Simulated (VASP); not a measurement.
# SrFeO3 (Pm-3m) in VASP: notebook, part 2 of 2

VASP 6.6.1. Earlier steps stand in the parts before.

## (5) Single point, PBEsol, collinear spin, ferromagnetic start (9.56 Å³/atom)

This run uses another cell than the first one, of 9.56 Å³/atom.

Input file INCAR:

```
ALGO = Normal ; EDIFF = 1E-6
ENCUT = 520 ; GGA = PS
ISIF = 2 ; ISMEAR = 0
ISPIN = 2 ; LASPH = True
LCHARG = True ; LELF = True
LMAXMIX = 4 ; LORBIT = 11
LREAL = False ; LVHAR = True
LWAVE = False ; MAGMOM = 0 2.88 0.18 0.18 0.18
NBANDS = 30 ; NELM = 150
PREC = Accurate ; SIGMA = 0.1
```

Input file KPOINTS:

```
k-points
0
Gamma
  10 10 10
```

Input file POSCAR:

```
SrFeO3
1.0
    3.6287266651      0.0000000000      0.0000000000
    0.0000000000      3.6287266651      0.0000000000
    0.0000000000      0.0000000000      3.6287266651
Sr Fe O
1 1 3
Direct
    0.0000000000      0.0000000000      0.0000000000
    0.5000000000      0.5000000000      0.5000000000
    0.0000000000      0.5000000000      0.5000000000
    0.5000000000      0.0000000000      0.5000000000
    0.5000000000      0.5000000000      0.0000000000
```

Potentials or basis: VASP PAW PBE potentials, release 64 (Sr_sv, Fe, O).

On the command line:

```sh
$ cat potpaw_PBE.64/Sr_sv/POTCAR potpaw_PBE.64/Fe/POTCAR potpaw_PBE.64/O/POTCAR > POTCAR
$ mpirun -np 1 vasp_std > vasp.out
```

OUTCAR:

```text
EDIFF = 1E-6
   ENCUT = 520
   GGA = PS
   ISIF = 2
   ISMEAR = 0
   ISPIN = 2
   LASPH = True
   LORBIT = 11
   LREAL = False
   NELM = 150
   PREC = Accurate

 ion  position               nearest neighbor table
   1  0.000  0.000  0.000-   3 2.57   4 2.57   5 2.57   3 2.57   4 2.57   3 2.57   5 2.57   3 2.57
                             4 2.57   5 2.57   4 2.57   5 2.57   2 3.14   2 3.14   2 3.14   2 3.14
   2  0.500  0.500  0.500-   3 1.81   4 1.81   5 1.81   5 1.81   4 1.81   3 1.81   1 3.14   1 3.14
                             1 3.14   1 3.14   1 3.14   1 3.14   1 3.14   1 3.14
   3  0.000  0.500  0.500-   2 1.81   2 1.81   1 2.57   1 2.57   1 2.57   1 2.57
   4  0.500  0.000  0.500-   2 1.81   2 1.81   1 2.57   1 2.57   1 2.57   1 2.57
   5  0.500  0.500  0.000-   2 1.81   2 1.81   1 2.57   1 2.57   1 2.57   1 2.57

  LATTYP: Found a simple cubic cell.
 ALAT       =     3.6287266651

  Lattice vectors:

 A1 = (   3.6287266651,   0.0000000000,   0.0000000000)
 A2 = (   0.0000000000,   3.6287266651,   0.0000000000)
 A3 = (   0.0000000000,   0.0000000000,   3.6287266651)

Analysis of symmetry for initial positions (statically):
=====================================================================
 Subroutine PRICEL returns:
 Original cell was already a primitive cell.

 Routine SETGRP: Setting up the symmetry group for a
 simple cubic supercell.

 Subroutine GETGRP returns: Found 48 space group operations
 (whereof 48 operations were pure point group operations)
 out of a pool of 48 trial point group operations.

The static configuration has the point symmetry O_h .

Analysis of symmetry for dynamics (positions and initial velocities):
=====================================================================
 Subroutine PRICEL returns:
 Original cell was already a primitive cell.

 Routine SETGRP: Setting up the symmetry group for a
 simple cubic supercell.

 Subroutine GETGRP returns: Found 48 space group operations
 (whereof 48 operations were pure point group operations)
 out of a pool of 48 trial point group operations.
[... 174 lines left out ...]
 fundamental gap:      0.0369016920
 Fermi energy:         5.3090365406

 spin component 1

 k-point     1 :       0.0000    0.0000    0.0000
  band No.  band energies     occupation
      1     -27.4422      1.00000
      2     -14.5873      1.00000
      3     -12.7749      1.00000
      4     -12.7749      1.00000
      5      -9.5750      1.00000
      6      -9.5750      1.00000
[... 781 lines left out ...]
     29      22.1068      0.00000
     30      22.5587      0.00000

 [... further k-points ...]

 spin component 2

 k-point     1 :       0.0000    0.0000    0.0000
  band No.  band energies     occupation
      1     -27.4237      1.00000
      2     -14.3260      1.00000
      3     -12.4578      1.00000
      4     -12.4578      1.00000
      5      -9.5478      1.00000
      6      -9.5478      1.00000
[... 781 lines left out ...]
     29      22.3163      0.00000
     30      22.9363      0.00000

 [... further k-points ...]

------------------------ aborting loop because EDIFF is reached ----------------------------------------

  FORCE on cell =-STRESS in cart. coord.  units (eV):
  Direction    XX          YY          ZZ          XY          YZ          ZX
  --------------------------------------------------------------------------------------
  -------------------------------------------------------------------------------------
  Total        8.7943718      8.7943718      8.7943718      0.0000000      0.0000000      0.0000000
  in kB      294.8849696    294.8849696    294.8849696      0.0000000      0.0000000      0.0000000
  external PRESSURE =     294.8849696 kB  Pullay stress =       0.0000000 kB

 VOLUME and BASIS-vectors are now :
 -----------------------------------------------------------------------------
  energy-cutoff  :      520.00
  volume of cell :       47.78
      direct lattice vectors                 reciprocal lattice vectors
     3.628726665  0.000000000  0.000000000     0.275578761  0.000000000  0.000000000
     0.000000000  3.628726665  0.000000000     0.000000000  0.275578761  0.000000000
     0.000000000  0.000000000  3.628726665     0.000000000  0.000000000  0.275578761

 POSITION                                       TOTAL-FORCE (eV/Angst)
 -----------------------------------------------------------------------------------
      0.00000      0.00000      0.00000         0.000000      0.000000      0.000000
      1.81436      1.81436      1.81436         0.000000      0.000000      0.000000
      0.00000      1.81436      1.81436         0.000000      0.000000      0.000000
      1.81436      0.00000      1.81436         0.000000      0.000000      0.000000
      1.81436      1.81436      0.00000         0.000000      0.000000      0.000000
 -----------------------------------------------------------------------------------
    total drift:                                0.000000      0.000000      0.000000

  FREE ENERGIE OF THE ION-ELECTRON SYSTEM (eV)
  ---------------------------------------------------
  free  energy   TOTEN  =       -36.1433302552 eV

  energy  without entropy=      -36.1327506247  energy(sigma->0) =      -36.13804044

 total charge

# of ion       s       p       d       tot
------------------------------------------
    1        2.009   5.808   0.311   8.128
    2        0.521   0.938   6.314   7.774
    3        1.566   3.497   0.000   5.063
    4        1.566   3.497   0.000   5.063
    5        1.566   3.497   0.000   5.063
--------------------------------------------------
tot          7.228  17.236   6.625  31.089

 magnetization (x)

# of ion       s       p       d       tot
------------------------------------------
    1        0.002   0.008   0.010   0.021
    2        0.006   0.003   2.254   2.263
    3        0.008   0.130   0.000   0.138
    4        0.008   0.130   0.000   0.138
    5        0.008   0.130   0.000   0.138
--------------------------------------------------
tot          0.033   0.400   2.265   2.697
```

It took 88 s on 1 thread of Intel Xeon 6975P-C (Granite Rapids), shared host; peak memory 0.26 GiB.

Results:

* Free energy: -36.1433 eV
* Pressure: 29.5 GPa
* Net moment: 2.87 μB per cell
* Site moments: Sr +0.02; Fe +2.26; O +0.14 μB
* Valence electrons inside the program's atomic spheres: Sr 8.13; Fe 7.77; O 5.06

Caveat: the cell stands under pressure; the PAW data sets were made with another functional, which shifts forces and pressure a little; a cell with one magnetic atom can't hold antiferromagnetic order, which such compounds often take; semilocal functionals often make such compounds metallic where correlation or magnetic order opens a gap, which also shifts bond lengths. With open d or f shells a metallic result of PBEsol can be an artefact of self-interaction; +U or a hybrid may open a gap.

## (6) Single point, PBEsol, collinear spin, ferromagnetic start (9.88 Å³/atom)

This run uses another cell than the first one, of 9.88 Å³/atom.

Input file INCAR:

```
SYSTEM = SrFeO3
ALGO = Normal
EDIFF = 1E-6
ENCUT = 520
GGA = PS
ISIF = 2
ISMEAR = 0
ISPIN = 2
LASPH = .TRUE.
LCHARG = .FALSE.
LMAXMIX = 4
LORBIT = 11
LREAL = .FALSE.
LWAVE = .FALSE.
MAGMOM = 0 2.88 0.18 0.18 0.18
NBANDS = 30
NELM = 150
PREC = Accurate
SIGMA = 0.1
```

Input file KPOINTS:

```
k-points
0
G
  10 10 10
  0 0 0
```

POSCAR, as its differences from that of step 5:

```diff
@@ -2,5 +2,5 @@
 1.0
-    3.6287266651      0.0000000000      0.0000000000
-    0.0000000000      3.6287266651      0.0000000000
-    0.0000000000      0.0000000000      3.6287266651
+    3.6695022877      0.0000000000      0.0000000000
+    0.0000000000      3.6695022877      0.0000000000
+    0.0000000000      0.0000000000      3.6695022877
 Sr Fe O
```

Potentials or basis: VASP PAW PBE potentials, release 64 (Sr_sv, Fe, O).

On the command line:

```sh
$ cat potpaw_PBE.64/Sr_sv/POTCAR potpaw_PBE.64/Fe/POTCAR potpaw_PBE.64/O/POTCAR > POTCAR
$ mpirun -np 1 vasp_std > vasp.out
```

OUTCAR:

```text
SYSTEM = SrFeO3
   EDIFF = 1E-6
   ENCUT = 520
   GGA = PS
   ISIF = 2
   ISMEAR = 0
   ISPIN = 2
   LASPH = .TRUE.
   LORBIT = 11
   LREAL = .FALSE.
   NELM = 150
   PREC = Accurate

 ion  position               nearest neighbor table
   1  0.000  0.000  0.000-   3 2.59   4 2.59   5 2.59   3 2.59   4 2.59   3 2.59   5 2.59   3 2.59
                             4 2.59   5 2.59   4 2.59   5 2.59   2 3.18   2 3.18   2 3.18   2 3.18
   2  0.500  0.500  0.500-   3 1.83   4 1.83   5 1.83   5 1.83   4 1.83   3 1.83   1 3.18   1 3.18
                             1 3.18   1 3.18   1 3.18   1 3.18   1 3.18   1 3.18
   3  0.000  0.500  0.500-   2 1.83   2 1.83   1 2.59   1 2.59   1 2.59   1 2.59
   4  0.500  0.000  0.500-   2 1.83   2 1.83   1 2.59   1 2.59   1 2.59   1 2.59
   5  0.500  0.500  0.000-   2 1.83   2 1.83   1 2.59   1 2.59   1 2.59   1 2.59

  LATTYP: Found a simple cubic cell.
 ALAT       =     3.6695022877

  Lattice vectors:

 A1 = (   3.6695022877,   0.0000000000,   0.0000000000)
 A2 = (   0.0000000000,   3.6695022877,   0.0000000000)
 A3 = (   0.0000000000,   0.0000000000,   3.6695022877)

Analysis of symmetry for initial positions (statically):
=====================================================================
 Subroutine PRICEL returns:
 Original cell was already a primitive cell.

 Routine SETGRP: Setting up the symmetry group for a
 simple cubic supercell.

 Subroutine GETGRP returns: Found 48 space group operations
 (whereof 48 operations were pure point group operations)
 out of a pool of 48 trial point group operations.

The static configuration has the point symmetry O_h .

Analysis of symmetry for dynamics (positions and initial velocities):
=====================================================================
 Subroutine PRICEL returns:
 Original cell was already a primitive cell.

 Routine SETGRP: Setting up the symmetry group for a
 simple cubic supercell.

 Subroutine GETGRP returns: Found 48 space group operations
 (whereof 48 operations were pure point group operations)
 out of a pool of 48 trial point group operations.

The dynamic configuration has the point symmetry O_h .
[... 174 lines left out ...]

 spin component 1

 k-point     1 :       0.0000    0.0000    0.0000
  band No.  band energies     occupation
      1     -27.8135      1.00000
      2     -14.7106      1.00000
      3     -12.9519      1.00000
      4     -12.9519      1.00000
      5      -9.9265      1.00000
      6      -9.9265      1.00000
[... 781 lines left out ...]
     29      21.2958      0.00000
     30      21.9219      0.00000

 [... further k-points ...]

 spin component 2

 k-point     1 :       0.0000    0.0000    0.0000
  band No.  band energies     occupation
      1     -27.7971      1.00000
      2     -14.4268      1.00000
      3     -12.6096      1.00000
      4     -12.6096      1.00000
      5      -9.9020      1.00000
      6      -9.9020      1.00000
[... 781 lines left out ...]
     29      21.5222      0.00000
     30      22.3229      0.00000

 [... further k-points ...]

------------------------ aborting loop because EDIFF is reached ----------------------------------------

  FORCE on cell =-STRESS in cart. coord.  units (eV):
  Direction    XX          YY          ZZ          XY          YZ          ZX
  --------------------------------------------------------------------------------------
  -------------------------------------------------------------------------------------
  Total        6.4780832      6.4780832      6.4780832      0.0000000      0.0000000     -0.0000000
  in kB      210.0562523    210.0562523    210.0562523      0.0000000      0.0000000     -0.0000000
  external PRESSURE =     210.0562523 kB  Pullay stress =       0.0000000 kB

 VOLUME and BASIS-vectors are now :
 -----------------------------------------------------------------------------
  energy-cutoff  :      520.00
  volume of cell :       49.41
      direct lattice vectors                 reciprocal lattice vectors
     3.669502288  0.000000000  0.000000000     0.272516522  0.000000000  0.000000000
     0.000000000  3.669502288  0.000000000     0.000000000  0.272516522  0.000000000
     0.000000000  0.000000000  3.669502288     0.000000000  0.000000000  0.272516522

 POSITION                                       TOTAL-FORCE (eV/Angst)
 -----------------------------------------------------------------------------------
      0.00000      0.00000      0.00000         0.000000      0.000000      0.000000
      1.83475      1.83475      1.83475         0.000000      0.000000      0.000000
      0.00000      1.83475      1.83475         0.000000      0.000000      0.000000
      1.83475      0.00000      1.83475         0.000000      0.000000      0.000000
      1.83475      1.83475      0.00000         0.000000      0.000000      0.000000
 -----------------------------------------------------------------------------------
    total drift:                                0.000000      0.000000      0.000000

  FREE ENERGIE OF THE ION-ELECTRON SYSTEM (eV)
  ---------------------------------------------------
  free  energy   TOTEN  =       -36.4019361173 eV

  energy  without entropy=      -36.3897655131  energy(sigma->0) =      -36.39585082

 total charge

# of ion       s       p       d       tot
------------------------------------------
    1        2.007   5.798   0.289   8.094
    2        0.502   0.886   6.244   7.631
    3        1.565   3.478   0.000   5.043
    4        1.565   3.478   0.000   5.043
    5        1.565   3.478   0.000   5.043
--------------------------------------------------
tot          7.204  17.117   6.533  30.854

 magnetization (x)

# of ion       s       p       d       tot
------------------------------------------
    1        0.002   0.007   0.009   0.018
    2        0.008   0.007   2.445   2.461
    3        0.009   0.140   0.000   0.149
    4        0.009   0.140   0.000   0.149
    5        0.009   0.140   0.000   0.149
--------------------------------------------------
tot          0.039   0.435   2.454   2.928
```

OSZICAR:

```text
N       E                     dE             d eps       ncg     rms          rms(c)
DAV:   1     0.306098368905E+03    0.30610E+03   -0.17912E+04  6728   0.133E+03
DAV:   2    -0.200173868248E+02   -0.32612E+03   -0.29887E+03  7220   0.346E+02
DAV:   3    -0.464284965307E+02   -0.26411E+02   -0.25754E+02  8054   0.108E+02
DAV:   4    -0.471778616519E+02   -0.74937E+00   -0.74602E+00  9830   0.163E+01
DAV:   5    -0.471871225035E+02   -0.92609E-02   -0.92583E-02  7936   0.164E+00    0.412E+01
DAV:   6    -0.468505181902E+02    0.33660E+00   -0.50315E+01  8910   0.941E+01    0.601E+01
DAV:   7    -0.374912015969E+02    0.93593E+01   -0.35109E+01  7570   0.122E+02    0.190E+01
DAV:   8    -0.363431564286E+02    0.11480E+01   -0.35896E+00  9794   0.264E+01    0.748E+00
DAV:   9    -0.364021918174E+02   -0.59035E-01   -0.34941E-01  9512   0.576E+00    0.371E+00
DAV:  10    -0.364034244778E+02   -0.12327E-02   -0.18316E-02 10180   0.148E+00    0.126E+00
DAV:  11    -0.364025066952E+02    0.91778E-03   -0.15143E-03  9410   0.715E-01    0.605E-01
DAV:  12    -0.364021960280E+02    0.31067E-03   -0.48987E-04  8934   0.320E-01    0.404E-01
DAV:  13    -0.364018976926E+02    0.29834E-03   -0.55109E-04  8836   0.518E-01    0.145E-01
DAV:  14    -0.364019402758E+02   -0.42583E-04   -0.79834E-05  9504   0.646E-02    0.116E-01
DAV:  15    -0.364019376105E+02    0.26653E-05   -0.33260E-06  8110   0.382E-02    0.738E-02
DAV:  16    -0.364019363430E+02    0.12675E-05   -0.18116E-06  6916   0.188E-02    0.123E-02
DAV:  17    -0.364019361173E+02    0.22563E-06   -0.47712E-07  5018   0.569E-03
   1 F= -.36401936E+02 E0= -.36395851E+02  d E =-.121706E-01  mag=     3.1105
```

It took 86 s on 1 thread of Intel Xeon 6975P-C (Granite Rapids), shared host; peak memory 0.26 GiB.

Results:

| Quantity | Value |
| --- | --- |
| Free energy | -36.4019 eV |
| Pressure | 21.0 GPa |
| Net moment | 3.11 μB per cell |
| Site moments | Sr +0.02; Fe +2.46; O +0.15 μB |
| Valence electrons inside the program's atomic spheres | Sr 8.09; Fe 7.63; O 5.04 |

Caveat: the cell stands under pressure; the PAW data sets were made with another functional, which shifts forces and pressure a little; a cell with one magnetic atom can't hold antiferromagnetic order, which such compounds often take; semilocal functionals often make such compounds metallic where correlation or magnetic order opens a gap, which also shifts bond lengths.

## (7) Overview

```csv
cell,gap on the mesh (eV),pressure (GPa),moment (μB)
"a = 3.787 Å, 5 atoms",none,1.1,3.45
"a = 3.824 Å, 5 atoms",none,-3.9,3.46
"a = 3.629 Å, 5 atoms",none,29.5,2.87
"a = 3.670 Å, 5 atoms",none,21.0,3.11
```

Alike in all rows: task single point; level PBEsol; potentials or basis VASP PAW PBE potentials, release 64 (Sr_sv, Fe, O); spin collinear, ferromagnetic start; k mesh 10 × 10 × 10; cutoff (eV) 520; smearing gaussian 0.1 eV.

Caveats: the PAW data sets were made with another functional, which shifts forces and pressure a little; a cell with one magnetic atom can't hold antiferromagnetic order, which such compounds often take; semilocal functionals often make such compounds metallic where correlation or magnetic order opens a gap, which also shifts bond lengths; the cell stands under pressure (at least some runs); the cell stands under tension (at least some runs).

Absolute energies hang on the potentials; compare differences alone.

The gap in the log of VASP goes by the Fermi energy; the results here count the filled bands.